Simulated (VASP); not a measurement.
# BaAlSn (Pm) in VASP: single point with PBEsol

Aim: the single point of BaAlSn with PBEsol.

All numbers are computed with VASP 6.6.1; they aren't measurements. Logs are shortened: lines on timing, memory, paths and dates and some standing lists are left out, and cuts for length are marked.

**1. The cell of the first run**

The structure is monoclinic, space group Pm (No. 6). The conventional cell has a = 4.274 Å, b = 5.046 Å, c = 4.596 Å, α = 90.00°, β = 114.99°, γ = 90.00°. Ba (site symmetry m) has 6 Al at 3.53 to 3.79 Å and 6 Sn at 3.57 to 3.70 Å and 6 Ba at 4.27 to 4.77 Å within 4.8 Å. Al (site symmetry m) has 3 Sn at 2.50 to 2.80 Å within 3.3 Å. Within 3.3 Å of Sn (site symmetry m) lie 3 Al at 2.50 to 2.80 Å.

**2. Single point, PBEsol (strained and its atoms moved)**

File INCAR:

```
SYSTEM = BaAlSn
PREC = Accurate ; ENCUT = 520
EDIFF = 1E-7 ; ISMEAR = 0
SIGMA = 0.1 ; LREAL = .FALSE.
LASPH = .TRUE. ; NELM = 100
ALGO = Normal ; ISIF = 2
LWAVE = .FALSE. ; LCHARG = .FALSE.
GGA = PS ; NBANDS = 20
```

File KPOINTS:

```
regular mesh
0
G
  10 10 8
  0 0 0
```

File POSCAR:

```
BaAlSn
1.0
    4.2729734482      0.1061409948      0.0000000000
   -2.0445659262      4.1156597068      0.0000000000
    0.0000000000      0.0000000000      5.0464028924
Ba Al Sn
1 1 1
Direct
    0.6613317556      0.3233657429      0.0000000000
    0.0002194668      0.0029043829      0.5000000000
    0.3384487776      0.6737298742      0.5000000000
```

Potentials or basis: VASP PAW PBE potentials, release 64 (Ba_sv, Al, Sn_d).

The run is started by

```
$ cat potpaw_PBE.64/Ba_sv/POTCAR potpaw_PBE.64/Al/POTCAR potpaw_PBE.64/Sn_d/POTCAR > POTCAR
$ mpirun -np 1 vasp_std > vasp.out
```

OUTCAR:

```text
SYSTEM = BaAlSn
   PREC = Accurate
   ENCUT = 520
   EDIFF = 1E-7
   ISMEAR = 0
   LREAL = .FALSE.
   LASPH = .TRUE.
   NELM = 100
   ISIF = 2
   GGA = PS

 ion  position               nearest neighbor table
   1  0.661  0.323  0.000-   2 3.53   2 3.53   3 3.57   3 3.57   2 3.61   2 3.61   3 3.66   3 3.66
                             3 3.70   3 3.70   2 3.79   2 3.79
   2  0.000  0.003  0.500-   3 2.50   3 2.58   3 2.80   1 3.53   1 3.53   1 3.61   1 3.61   1 3.79
                             1 3.79
   3  0.338  0.674  0.500-   2 2.50   2 2.58   2 2.80   1 3.57   1 3.57   1 3.66   1 3.66   1 3.70
                             1 3.70

  LATTYP: Found a simple monoclinic cell.
 ALAT       =     4.2742915202
 B/A-ratio  =     1.1806407842
 C/A-ratio  =     1.0751561800
 COS(beta)  =    -0.4225265111

  Lattice vectors:

 A1 = (   4.2729734482,   0.1061409948,   0.0000000000)
 A2 = (   0.0000000000,   0.0000000000,  -5.0464028924)
 A3 = (  -2.0445659262,   4.1156597068,   0.0000000000)

Analysis of symmetry for initial positions (statically):
=====================================================================
 Subroutine PRICEL returns:
 Original cell was already a primitive cell.

 Routine SETGRP: Setting up the symmetry group for a
 simple monoclinic supercell.

 Subroutine GETGRP returns: Found  2 space group operations
 (whereof  2 operations were pure point group operations)
 out of a pool of  4 trial point group operations.

The static configuration has the point symmetry C_1h.

Analysis of symmetry for dynamics (positions and initial velocities):
=====================================================================
 Subroutine PRICEL returns:
 Original cell was already a primitive cell.

 Routine SETGRP: Setting up the symmetry group for a
 simple monoclinic supercell.

 Subroutine GETGRP returns: Found  2 space group operations
 (whereof  2 operations were pure point group operations)
 out of a pool of  4 trial point group operations.

The dynamic configuration has the point symmetry C_1h.

 Subroutine INISYM returns: Found  2 space group operations
 (whereof  2 operations are pure point group operations),
 and found     1 'primitive' translations

----------------------------------------------------------------------------------------

                                     Primitive cell

  volume of cell :      89.8417

  direct lattice vectors                    reciprocal lattice vectors
     4.272973448  0.106140995  0.000000000     0.231176357  0.114843144  0.000000000
    -2.044565926  4.115659707  0.000000000    -0.005961933  0.240012660  0.000000000
     0.000000000  0.000000000  5.046402892     0.000000000  0.000000000  0.198160952

  length of vectors
     4.274291520  4.595530943  5.046402892     0.258130695  0.240086696  0.198160952

  position of ions in fractional coordinates (direct lattice)
     0.661331756  0.323365743  0.000000000
     0.000219467  0.002904383  0.500000000
     0.338448778  0.673729874  0.500000000

  ion indices of the primitive-cell ions
   primitive index   ion index
                 1           1
                 2           2
                 3           3

----------------------------------------------------------------------------------------

 KPOINTS: regular mesh

Automatic generation of k-mesh.
 Grid dimensions read from file:
 generate k-points for:   10   10    8

 Generating k-lattice:

  Cartesian coordinates                     Fractional coordinates (reciprocal lattice)
     0.023117636  0.011484314  0.000000000     0.100000000  0.000000000  0.000000000
    -0.000596193  0.024001266  0.000000000     0.000000000  0.100000000  0.000000000
     0.000000000  0.000000000  0.024770119     0.000000000  0.000000000  0.125000000

  Length of vectors
     0.025813070  0.024008670  0.024770119

  Shift w.r.t. Gamma in fractional coordinates (k-lattice)
     0.000000000  0.000000000  0.000000000

 Subroutine IBZKPT returns following result:
 ===========================================

 Found    260 irreducible k-points:

 Following reciprocal coordinates:
            Coordinates               Weight
  0.000000  0.000000  0.000000      1.000000
  0.100000 -0.000000  0.000000      2.000000
  0.200000 -0.000000  0.000000      2.000000
  0.300000 -0.000000  0.000000      2.000000
  0.400000 -0.000000  0.000000      2.000000
  0.500000  0.000000  0.000000      1.000000
[... 16 lines left out ...]
 -0.400000  0.200000  0.000000      2.000000
 -0.300000  0.200000  0.000000      2.000000
 [... further k-points ...]
   k-points           NKPTS =    260   k-points in BZ     NKDIM =    260   number of bands    NBANDS=     20
   number of dos      NEDOS =    301   number of ions     NIONS =      3
   total plane-waves  NPLWV =  46080
   dimension x,y,z NGX =    32 NGY =   36 NGZ =   40
   dimension x,y,z NGXF=    64 NGYF=   72 NGZF=   80
   ions per type =               1   1   1
   NGX,Y,Z   is equivalent  to a cutoff of  12.45, 13.02, 13.18 a.u.
   NGXF,Y,Z  is equivalent  to a cutoff of  24.89, 26.05, 26.35 a.u.
 SYSTEM =  BaAlSn
   PREC   = accura    normal or accurate (medium, high low for compatibility)
   ISTART =      0    job   : 0-new  1-cont  2-samecut
   ICHARG =      2    charge: 1-file 2-atom 10-const
   ISPIN  =      1    spin polarized calculation?
   LNONCOLLINEAR =      F non collinear calculations
   LSORBIT =      F    spin-orbit coupling
   LASPH  =      T    aspherical Exc in radial PAW
   ENCUT  =  520.0 eV  38.22 Ry    6.18 a.u.   7.95  8.54  9.38*2*pi/ulx,y,z
   NELM   =    100;   NELMIN=  2; NELMDL= -5     # of ELM steps
   EDIFF  = 0.1E-06   stopping-criterion for ELM
   LREAL  =      F    real-space projection
   EDIFFG = 0.1E-05   stopping-criterion for IOM
   NSW    =      0    number of steps for IOM
   IBRION =     -1    ionic relax: 0-MD 1-quasi-New 2-CG
   NFREE  =      0    steps in history (QN), initial steepest desc. (CG)
   ISIF   =      2    stress and relaxation
   ISYM   =      2    0-nonsym 1-usesym 2-fastsym
   POTIM  = 0.5000    time-step for ionic-motion
   TEBEG  =    0.0;   TEEND  =   0.0 temperature during run
   PSTRESS=    0.0 pullay stress
   NELECT =      27.0000    total number of electrons
   NUPDOWN=      -1.0000    fix difference up-down
   EMIN   =  10.00;   EMAX   =-10.00  energy-range for DOS
   EFERMI =   0.00;   METHOD = LEGACY
   ISMEAR =     0;   SIGMA  =   0.10  broadening in eV -4-tet -1-fermi 0-gaus
   EFERMI_NEDOS =   21; number of points for ismear=-14 and -15
   IALGO  =     38    algorithm
   IMIX   =      4    mixing-type and parameters
     AMIX     =   0.40;   BMIX     =  1.00
     AMIX_MAG =   1.60;   BMIX_MAG =  1.00
  volume/ion in A,a.u.               =      29.95       202.09
  Fermi-wavevector in a.u.,A,eV,Ry     =   1.096571  2.072219 16.360570  1.202468
  Thomas-Fermi vector in A             =   2.232915
   LORBIT       =      0    0 simple, 1 ext, 2 COOP (PROOUT), +10 PAW based schemes
   GGA     = PS    functional components
   LHFCALC =     F    Hartree Fock is set to
   AEXX    =    0.0000 exact exchange contribution
   IVDW    =     0    specifies the selected vdW correction
   LEPSILON=     F    determine dielectric tensor
   LRPA    =     F    only Hartree local field effects (RPA)
 non-spin polarized calculation
 Gauss-broadening in eV      SIGMA  =   0.10
  energy-cutoff  :      520.00
  volume of cell :       89.84
 maximum number of plane-waves:      2452
   NGX = 15   NGY = 17   NGZ = 19

 number of electron      27.0000005 magnetization

 Free energy of the ion-electron system (eV)
  ---------------------------------------------------
  ext. energy  EPLUGINS =         0.00000000
  ---------------------------------------------------
  free energy    TOTEN  =       -11.65137856 eV

  energy without entropy =      -11.64290993  energy(sigma->0) =      -11.64714425

 E-fermi :   4.8863     XC(G=0):  -9.4205

 val. band max:        4.8852107398   @ k =   0.0000   0.0000   0.3750
 cond. band min:       4.8921753300   @ k =   0.0000   0.0000   0.2500
 fundamental gap:      0.0069645902
 Fermi energy:         4.8862730827

 k-point     1 :       0.0000    0.0000    0.0000
  band No.  band energies     occupation
      1     -22.8881      2.00000
      2     -16.2029      2.00000
      3     -16.1815      2.00000
      4     -16.1294      2.00000
      5     -16.1151      2.00000
      6     -16.1078      2.00000
[... 12 lines left out ...]
     19       8.3764      0.00000
     20       8.5845      0.00000

 k-point     2 :       0.1000   -0.0000    0.0000
  band No.  band energies     occupation
      1     -22.8849      2.00000
      2     -16.2032      2.00000
      3     -16.1799      2.00000
      4     -16.1288      2.00000
      5     -16.1151      2.00000
      6     -16.1085      2.00000
[... 12 lines left out ...]
     19       8.4998      0.00000
     20       8.5379      0.00000

 k-point     3 :       0.2000   -0.0000    0.0000
  band No.  band energies     occupation
      1     -22.8766      2.00000
      2     -16.2039      2.00000
      3     -16.1757      2.00000
      4     -16.1270      2.00000
      5     -16.1154      2.00000
      6     -16.1102      2.00000
[... 12 lines left out ...]
     19       8.3374      0.00000
     20       8.8949      0.00000

 k-point     4 :       0.3000   -0.0000    0.0000
  band No.  band energies     occupation
      1     -22.8662      2.00000
      2     -16.2050      2.00000
      3     -16.1704      2.00000
      4     -16.1246      2.00000
      5     -16.1159      2.00000
      6     -16.1122      2.00000
[... 12 lines left out ...]
     19       8.2345      0.00000
     20       9.8813      0.00000

 k-point     5 :       0.4000   -0.0000    0.0000
  band No.  band energies     occupation
      1     -22.8578      2.00000
      2     -16.2059      2.00000
      3     -16.1662      2.00000
      4     -16.1226      2.00000
      5     -16.1166      2.00000
      6     -16.1136      2.00000
[... 12 lines left out ...]
     19       8.9255      0.00000
     20      10.8355      0.00000

 k-point     6 :       0.5000    0.0000    0.0000
  band No.  band energies     occupation
      1     -22.8546      2.00000
      2     -16.2063      2.00000
      3     -16.1646      2.00000
      4     -16.1218      2.00000
      5     -16.1169      2.00000
      6     -16.1140      2.00000
[... 12 lines left out ...]
     19       8.8090      0.00000
     20      10.8943      0.00000

 k-point     7 :       0.0000    0.1000    0.0000
  band No.  band energies     occupation
      1     -22.8864      2.00000
      2     -16.2024      2.00000
      3     -16.1815      2.00000
      4     -16.1288      2.00000
      5     -16.1155      2.00000
      6     -16.1079      2.00000
[... 12 lines left out ...]
     19       8.5310      0.00000
     20       8.7923      0.00000
[... 277 lines left out ...]
 k-point    20 :       0.3000    0.2000    0.0000
  band No.  band energies     occupation
      1     -22.8600      2.00000
      2     -16.2028      2.00000
      3     -16.1702      2.00000
      4     -16.1225      2.00000
      5     -16.1173      2.00000
      6     -16.1126      2.00000
[... 12 lines left out ...]
     19       9.5916      0.00000
     20      10.8081      0.00000

 k-point    21 :       0.4000    0.2000    0.0000
  band No.  band energies     occupation
      1     -22.8540      2.00000
      2     -16.2047      2.00000
      3     -16.1657      2.00000
      4     -16.1217      2.00000
      5     -16.1177      2.00000
      6     -16.1135      2.00000
[... 12 lines left out ...]
     19       9.4045      0.00000
     20      11.1976      0.00000

 k-point    22 :       0.5000    0.2000    0.0000
  band No.  band energies     occupation
      1     -22.8532      2.00000
      2     -16.2060      2.00000
      3     -16.1639      2.00000
      4     -16.1220      2.00000
      5     -16.1180      2.00000
      6     -16.1132      2.00000
[... 12 lines left out ...]
     19       9.2646      0.00000
     20      10.2543      0.00000

 k-point    23 :      -0.4000    0.2000    0.0000
  band No.  band energies     occupation
      1     -22.8579      2.00000
      2     -16.2063      2.00000
      3     -16.1654      2.00000
      4     -16.1233      2.00000
      5     -16.1177      2.00000
      6     -16.1123      2.00000
[... 12 lines left out ...]
     19       8.9793      0.00000
     20       9.4297      0.00000

 k-point    24 :      -0.3000    0.2000    0.0000
  band No.  band energies     occupation
      1     -22.8663      2.00000
      2     -16.2056      2.00000
      3     -16.1694      2.00000
      4     -16.1253      2.00000
      5     -16.1171      2.00000
      6     -16.1109      2.00000
[... 12 lines left out ...]
     19       8.5803      0.00000
     20       9.2174      0.00000

 [... further k-points ...]

------------------------ aborting loop because EDIFF is reached ----------------------------------------

  FORCE on cell =-STRESS in cart. coord.  units (eV):
  Direction    XX          YY          ZZ          XY          YZ          ZX
  --------------------------------------------------------------------------------------
  -------------------------------------------------------------------------------------
  Total        5.4350726     -0.7776442      0.7979322     -1.2034357      0.0000000      0.0000000
  in kB       96.9254811    -13.8679918     14.2297944    -21.4612753      0.0000000      0.0000000
  external PRESSURE =      32.4290946 kB  Pullay stress =       0.0000000 kB

 VOLUME and BASIS-vectors are now :
 -----------------------------------------------------------------------------
  energy-cutoff  :      520.00
  volume of cell :       89.84
      direct lattice vectors                 reciprocal lattice vectors
     4.272973448  0.106140995  0.000000000     0.231176357  0.114843144  0.000000000
    -2.044565926  4.115659707  0.000000000    -0.005961933  0.240012660  0.000000000
     0.000000000  0.000000000  5.046402892     0.000000000  0.000000000  0.198160952

 POSITION                                       TOTAL-FORCE (eV/Angst)
 -----------------------------------------------------------------------------------
      2.16471      1.40106      0.00000         0.002350      0.170596      0.000000
     -0.00500      0.01198      2.52320        -0.413780      0.789091      0.000000
      0.06870      2.80877      2.52320         0.411430     -0.959686      0.000000
 -----------------------------------------------------------------------------------
    total drift:                                0.000333     -0.000315      0.000000

  FREE ENERGIE OF THE ION-ELECTRON SYSTEM (eV)
  ---------------------------------------------------
  free  energy   TOTEN  =       -11.6513785635 eV

  energy  without entropy=      -11.6429099326  energy(sigma->0) =      -11.64714425
```

It took 7.4 min on 1 thread of Intel Xeon Platinum 8259CL at 2.50GHz (Skylake/Cascade Lake), shared host; peak memory 0.61 GiB.

Results:

```yaml
Free_energy: -11.6514 eV
Pressure: 3.2 GPa
Largest_force: 1.044 eV/Å
Band_gap_on_the_k_mesh: zero (an odd number of electrons rules out a gap without spin polarisation)
```

Forces on the atoms (eV/Å):
```
Ba   0.002  0.171  0.000
Al  -0.414  0.789  0.000
Sn   0.411 -0.960  0.000
```

Levels at points of the mesh, in eV from the Fermi level:
| k point | band 12 | band 13 | band 14 | band 15 | band 16 | band 17 |
| --- | --- | --- | --- | --- | --- | --- |
| (0.00, 0.00, 0.00) | -1.12 | -0.78 | -0.22 | 0.13 | 2.52 | 3.15 |
| (0.50, 0.00, 0.00) | -1.79 | -1.40 | -0.64 | 1.53 | 2.65 | 2.67 |
| (0.00, 0.50, 0.00) | -1.64 | -1.20 | -0.17 | 1.92 | 3.07 | 3.15 |
| (0.50, 0.50, 0.00) | -2.16 | -1.31 | -1.01 | 1.35 | 2.37 | 2.38 |
| (0.00, 0.00, 0.50) | -0.98 | -0.38 | 0.02 | 1.33 | 1.56 | 2.09 |
| (0.50, 0.00, 0.50) | -2.41 | -1.45 | -0.52 | 1.03 | 3.47 | 4.41 |
| (0.00, 0.50, 0.50) | -1.74 | -1.42 | -0.88 | 1.84 | 3.31 | 4.46 |
| (0.50, 0.50, 0.50) | -2.77 | -1.50 | -0.31 | 0.61 | 3.57 | 4.61 |

Caveat: the cell differs from its parent crystal (strained and its atoms moved); the stress differs along the axes, from -1 to 10 GPa; the PAW data sets were made with another functional, which shifts forces and pressure a little; spin-orbit coupling is left out, which moves the levels of the heavy elements.
